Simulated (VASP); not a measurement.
# RbCaH3 (Pm-3m) in VASP: single point with LDA

Aim: the single point of RbCaH3 with LDA.

All numbers are computed with VASP 6.6.1; they aren't measurements. Logs are shortened: lines on timing, memory, paths and dates and some standing lists are left out, and cuts for length are marked.

## Step 1: The cell of the first run

Symmetry: Pm-3m, No. 221, cubic system. Conventional cell: a = 4.547 Å, b = 4.547 Å, c = 4.547 Å, α = 90.00°, β = 90.00°, γ = 90.00°. Within 4.2 Å of Rb (site symmetry m-3m) lie 12 H at 3.22 Å and 8 Ca at 3.94 Å. Ca (site symmetry m-3m) has 6 H at 2.27 Å within 3.0 Å. H (site symmetry 4/mmm) has 2 Ca at 2.27 Å within 3.0 Å.

## Step 2: Single point, LDA, non-collinear spin, zero start, spin-orbit coupling

File INCAR:

```
SYSTEM = RbCaH3
PREC     = Accurate       ! precision mode
ENCUT    = 520            ! plane-wave cutoff, eV
EDIFF    = 1E-6           ! SCF threshold, eV
ISMEAR   = -1             ! smearing method
SIGMA    = 0.02           ! smearing width, eV
LREAL    = .False.        ! projectors in reciprocal space
LASPH    = .True.         ! aspherical terms in the spheres
NELM     = 150            ! most SCF steps
ALGO     = Normal         ! electronic algorithm
ISIF     = 2              ! what is computed and relaxed
LWAVE    = .False.        ! write WAVECAR
LCHARG   = .False.        ! write CHGCAR
MAGMOM   = 0 0 0 0 0 0 0 0 0 0 0 0 0 0 0 ! initial moments
LORBIT   = 11             ! projections on sites
LSORBIT  = .True.         ! spin-orbit coupling
GGA_COMPAT= .False.      
LORBMOM  = .True.       
NBANDS   = 37             ! bands
```

File KPOINTS:

```
Automatic mesh
0
Gamma
  4 4 4
  0 0 0
```

File POSCAR:

```
RbCaH3
1.0
    4.5470000000      0.0000000000      0.0000000000
    0.0000000000      4.5470000000      0.0000000000
    0.0000000000      0.0000000000      4.5470000000
Rb Ca H
1 1 3
Direct
    0.0000000000      0.0000000000      0.0000000000
    0.5000000000      0.5000000000      0.5000000000
    0.0000000000      0.5000000000      0.5000000000
    0.5000000000      0.0000000000      0.5000000000
    0.5000000000      0.5000000000      0.0000000000
```

Potentials or basis: VASP PAW LDA potentials, release 64 (Rb_sv, Ca_sv, H).

Run with:

```sh
$ cat potpaw_LDA.64/Rb_sv/POTCAR potpaw_LDA.64/Ca_sv/POTCAR potpaw_LDA.64/H/POTCAR > POTCAR
$ mpirun -np 1 vasp_ncl > vasp.out
```

OUTCAR:

```text
SYSTEM = RbCaH3
   PREC = Accurate
   ENCUT = 520
   EDIFF = 1E-6
   ISMEAR = -1
   LREAL = .False.
   LASPH = .True.
   NELM = 150
   ISIF = 2
   LORBIT = 11
   LSORBIT = .True.

 ion  position               nearest neighbor table
   1  0.000  0.000  0.000-   3 3.22   4 3.22   5 3.22   3 3.22   4 3.22   3 3.22   5 3.22   3 3.22
                             4 3.22   5 3.22   4 3.22   5 3.22   2 3.94   2 3.94   2 3.94   2 3.94
   2  0.500  0.500  0.500-   1 3.94   1 3.94   1 3.94   1 3.94   1 3.94   1 3.94   1 3.94   1 3.94

   3  0.000  0.500  0.500-   1 3.22   1 3.22   1 3.22   1 3.22
   4  0.500  0.000  0.500-   1 3.22   1 3.22   1 3.22   1 3.22
   5  0.500  0.500  0.000-   1 3.22   1 3.22   1 3.22   1 3.22

  LATTYP: Found a simple cubic cell.
 ALAT       =     4.5470000000

  Lattice vectors:

 A1 = (   4.5470000000,   0.0000000000,   0.0000000000)
 A2 = (   0.0000000000,   4.5470000000,   0.0000000000)
 A3 = (   0.0000000000,   0.0000000000,   4.5470000000)

Analysis of symmetry for initial positions (statically):
=====================================================================
 Subroutine PRICEL returns:
 Original cell was already a primitive cell.

 Routine SETGRP: Setting up the symmetry group for a
 simple cubic supercell.

 Subroutine GETGRP returns: Found 48 space group operations
 (whereof 48 operations were pure point group operations)
 out of a pool of 48 trial point group operations.

The static configuration has the point symmetry O_h .

Analysis of symmetry for dynamics (positions and initial velocities):
=====================================================================
 Subroutine PRICEL returns:
 Original cell was already a primitive cell.

 Routine SETGRP: Setting up the symmetry group for a
 simple cubic supercell.

 Subroutine GETGRP returns: Found 48 space group operations
 (whereof 48 operations were pure point group operations)
 out of a pool of 48 trial point group operations.

The dynamic configuration has the point symmetry O_h .

Analysis of structural, dynamic, and magnetic symmetry:
=====================================================================
 Subroutine PRICEL returns:
 Original cell was already a primitive cell.

 Routine SETGRP: Setting up the symmetry group for a
 simple cubic supercell.

 Subroutine GETGRP returns: Found 48 space group operations
 (whereof 48 operations were pure point group operations)
 out of a pool of 48 trial point group operations.

The overall configuration has the point symmetry O_h .

 Subroutine INISYM returns: Found 48 space group operations
 (whereof 48 operations are pure point group operations),
 and found     1 'primitive' translations

----------------------------------------------------------------------------------------

                                     Primitive cell

  volume of cell :      94.0102

  direct lattice vectors                    reciprocal lattice vectors
     4.547000000  0.000000000  0.000000000     0.219925225  0.000000000  0.000000000
     0.000000000  4.547000000  0.000000000     0.000000000  0.219925225  0.000000000
     0.000000000  0.000000000  4.547000000     0.000000000  0.000000000  0.219925225

  length of vectors
     4.547000000  4.547000000  4.547000000     0.219925225  0.219925225  0.219925225

  position of ions in fractional coordinates (direct lattice)
     0.000000000  0.000000000  0.000000000
     0.500000000  0.500000000  0.500000000
     0.000000000  0.500000000  0.500000000
     0.500000000  0.000000000  0.500000000
     0.500000000  0.500000000  0.000000000

  ion indices of the primitive-cell ions
   primitive index   ion index
                 1           1
                 2           2
                 3           3
                 4           4
                 5           5

----------------------------------------------------------------------------------------

 KPOINTS: Automatic mesh

Automatic generation of k-mesh.
 Grid dimensions read from file:
 generate k-points for:    4    4    4

 Generating k-lattice:

  Cartesian coordinates                     Fractional coordinates (reciprocal lattice)
     0.054981306  0.000000000  0.000000000     0.250000000  0.000000000  0.000000000
     0.000000000  0.054981306  0.000000000     0.000000000  0.250000000  0.000000000
     0.000000000  0.000000000  0.054981306     0.000000000  0.000000000  0.250000000

  Length of vectors
     0.054981306  0.054981306  0.054981306

  Shift w.r.t. Gamma in fractional coordinates (k-lattice)
     0.000000000  0.000000000  0.000000000

 Subroutine IBZKPT returns following result:
 ===========================================

 Found     10 irreducible k-points:

 Following reciprocal coordinates:
            Coordinates               Weight
[... 63 lines left out ...]
   NGX = 17   NGY = 17   NGZ = 17

 number of electron      22.0000000 magnetization       0.0000000     -0.0000000     -0.0000000

 number of electron      22.0000000 magnetization       0.0000000      0.0000000      0.0000000

 number of electron      22.0000000 magnetization      -0.0000000      0.0000000      0.0000000

 Free energy of the ion-electron system (eV)
  ---------------------------------------------------
  ext. energy  EPLUGINS =         0.00000000
  ---------------------------------------------------
  free energy    TOTEN  =       -15.84279619 eV

  energy without entropy =      -15.84279619  energy(sigma->0) =      -15.84279619

 E-fermi :  -0.8454     XC(G=0):  -8.2007

 val. band max:       -1.4290105355   @ k =   0.5000   0.5000   0.0000
 cond. band min:       1.4864600617   @ k =   0.5000   0.5000   0.0000
 fundamental gap:      2.9154705972
 Fermi energy:        -0.8454041615

 k-point     1 :       0.0000    0.0000    0.0000
  band No.  band energies     occupation
      1     -39.5598      1.00000
      2     -39.5598      1.00000
      3     -26.6239      1.00000
      4     -26.6239      1.00000
      5     -21.1291      1.00000
      6     -21.1291      1.00000
[... 359 lines left out ...]
     33       4.8449      0.00000
     34       4.8449      0.00000
 [bands above 34 left out]

------------------------ aborting loop because EDIFF is reached ----------------------------------------

  FORCE on cell =-STRESS in cart. coord.  units (eV):
  Direction    XX          YY          ZZ          XY          YZ          ZX
  --------------------------------------------------------------------------------------
  -------------------------------------------------------------------------------------
  Total       -1.3836523     -1.3836523     -1.3836523      0.0000000     -0.0000000     -0.0000000
  in kB      -23.5810261    -23.5810261    -23.5810261      0.0000000     -0.0000000     -0.0000000
  external PRESSURE =     -23.5810261 kB  Pullay stress =       0.0000000 kB

 VOLUME and BASIS-vectors are now :
 -----------------------------------------------------------------------------
  energy-cutoff  :      520.00
  volume of cell :       94.01
      direct lattice vectors                 reciprocal lattice vectors
     4.547000000  0.000000000  0.000000000     0.219925225  0.000000000  0.000000000
     0.000000000  4.547000000  0.000000000     0.000000000  0.219925225  0.000000000
     0.000000000  0.000000000  4.547000000     0.000000000  0.000000000  0.219925225

 POSITION                                       TOTAL-FORCE (eV/Angst)
 -----------------------------------------------------------------------------------
      0.00000      0.00000      0.00000         0.000000      0.000000      0.000000
      2.27350      2.27350      2.27350         0.000000      0.000000      0.000000
      0.00000      2.27350      2.27350         0.000000      0.000000      0.000000
      2.27350      0.00000      2.27350         0.000000      0.000000      0.000000
      2.27350      2.27350      0.00000         0.000000      0.000000      0.000000
 -----------------------------------------------------------------------------------
    total drift:                                0.000000      0.000000      0.000000

  FREE ENERGIE OF THE ION-ELECTRON SYSTEM (eV)
  ---------------------------------------------------
  free  energy   TOTEN  =       -15.8427961935 eV

  energy  without entropy=      -15.8427961935  energy(sigma->0) =      -15.84279619

 orbital moment (x)

 # of ion     p       d       tot
 ----------------------------------------
  1         0.000  -0.000   0.000
  2        -0.000  -0.000  -0.000
  3        -0.000   0.000  -0.000
  4        -0.000   0.000  -0.000
  5        -0.000   0.000  -0.000
 ----------------------------------------
            0.000  -0.000   0.000

 orbital moment (y)

 # of ion     p       d       tot
 ----------------------------------------
  1         0.000   0.000   0.000
  2         0.000   0.000   0.000
  3        -0.000   0.000  -0.000
  4        -0.000   0.000  -0.000
  5        -0.000   0.000  -0.000
 ----------------------------------------
            0.000   0.000   0.000

 orbital moment (z)

 # of ion     p       d       tot
 ----------------------------------------
  1         0.000   0.000   0.000
  2         0.000   0.000   0.000
  3         0.000   0.000   0.000
  4         0.000   0.000   0.000
  5         0.000   0.000   0.000
 ----------------------------------------
            0.000   0.000   0.000

 Spin-Orbit-Coupling matrix elements

 Ion:    1  E_soc:     -0.0576147
 l=   1
     0.0000000    -0.0096008    -0.0096008
    -0.0096008     0.0000000    -0.0096008
    -0.0096008    -0.0096008     0.0000000
 l=   2
     0.0000000    -0.0000004     0.0000000    -0.0000004    -0.0000012
    -0.0000004     0.0000000    -0.0000009    -0.0000004    -0.0000003
     0.0000000    -0.0000009     0.0000000    -0.0000009     0.0000000
    -0.0000004    -0.0000004    -0.0000009     0.0000000    -0.0000003
    -0.0000012    -0.0000003     0.0000000    -0.0000003     0.0000000
 l=   3
     0.0000000     0.0000000     0.0000000     0.0000000     0.0000000     0.0000000     0.0000000
     0.0000000     0.0000000     0.0000000     0.0000000     0.0000000     0.0000000     0.0000000
     0.0000000     0.0000000     0.0000000     0.0000000     0.0000000     0.0000000     0.0000000
     0.0000000     0.0000000     0.0000000     0.0000000     0.0000000     0.0000000     0.0000000
[... 69 lines left out ...]
 l=   2
     0.0000000     0.0000000     0.0000000     0.0000000     0.0000000
     0.0000000     0.0000000     0.0000000     0.0000000     0.0000000
     0.0000000     0.0000000     0.0000000     0.0000000     0.0000000
     0.0000000     0.0000000     0.0000000     0.0000000     0.0000000
     0.0000000     0.0000000     0.0000000     0.0000000     0.0000000
 l=   3
     0.0000000     0.0000000     0.0000000     0.0000000     0.0000000     0.0000000     0.0000000
     0.0000000     0.0000000     0.0000000     0.0000000     0.0000000     0.0000000     0.0000000
     0.0000000     0.0000000     0.0000000     0.0000000     0.0000000     0.0000000     0.0000000
     0.0000000     0.0000000     0.0000000     0.0000000     0.0000000     0.0000000     0.0000000
     0.0000000     0.0000000     0.0000000     0.0000000     0.0000000     0.0000000     0.0000000
     0.0000000     0.0000000     0.0000000     0.0000000     0.0000000     0.0000000     0.0000000
     0.0000000     0.0000000     0.0000000     0.0000000     0.0000000     0.0000000     0.0000000

 total charge

# of ion       s       p       d       tot
------------------------------------------
    1        1.941   5.327   0.027   7.294
    2        2.046   5.856   0.223   8.125
    3        0.503   0.001   0.000   0.504
    4        0.503   0.001   0.000   0.504
    5        0.503   0.001   0.000   0.504
--------------------------------------------------
tot          5.495  11.185   0.249  16.930

 magnetization (x)

# of ion       s       p       d       tot
------------------------------------------
    1       -0.000   0.000   0.000   0.000
    2       -0.000  -0.000  -0.000  -0.000
    3       -0.000  -0.000   0.000  -0.000
    4        0.000  -0.000   0.000  -0.000
    5        0.000  -0.000   0.000  -0.000
--------------------------------------------------
tot         -0.000   0.000  -0.000  -0.000

 magnetization (y)

# of ion       s       p       d       tot
------------------------------------------
    1        0.000   0.000   0.000   0.000
    2        0.000   0.000   0.000   0.000
    3       -0.000  -0.000   0.000  -0.000
    4       -0.000  -0.000   0.000  -0.000
    5       -0.000   0.000   0.000  -0.000
--------------------------------------------------
tot         -0.000   0.000   0.000  -0.000

 magnetization (z)

# of ion       s       p       d       tot
------------------------------------------
    1       -0.000   0.000   0.000  -0.000
    2        0.000   0.000   0.000   0.000
    3        0.000  -0.000   0.000  -0.000
    4        0.000   0.000   0.000   0.000
    5       -0.000  -0.000   0.000  -0.000
--------------------------------------------------
tot         -0.000   0.000   0.000  -0.000
```

Run time: 72 s. Hardware: 1 thread of Intel Xeon Platinum 8488C (Sapphire Rapids), shared host; peak memory 0.32 GiB.

What came out:

| Quantity | Value |
| --- | --- |
| Free energy | -15.8428 eV |
| Pressure | -2.4 GPa |
| Net moment | 0.00 μB per cell |
| Valence electrons inside the program's atomic spheres | Rb 7.29; Ca 8.12; H 0.50 |

Moments on the atoms (μB; x, y, z):
```
Rb  0.00 0.00 0.00
Ca  0.00 0.00 0.00
H   0.00 0.00 0.00
H   0.00 0.00 0.00
H   0.00 0.00 0.00
```
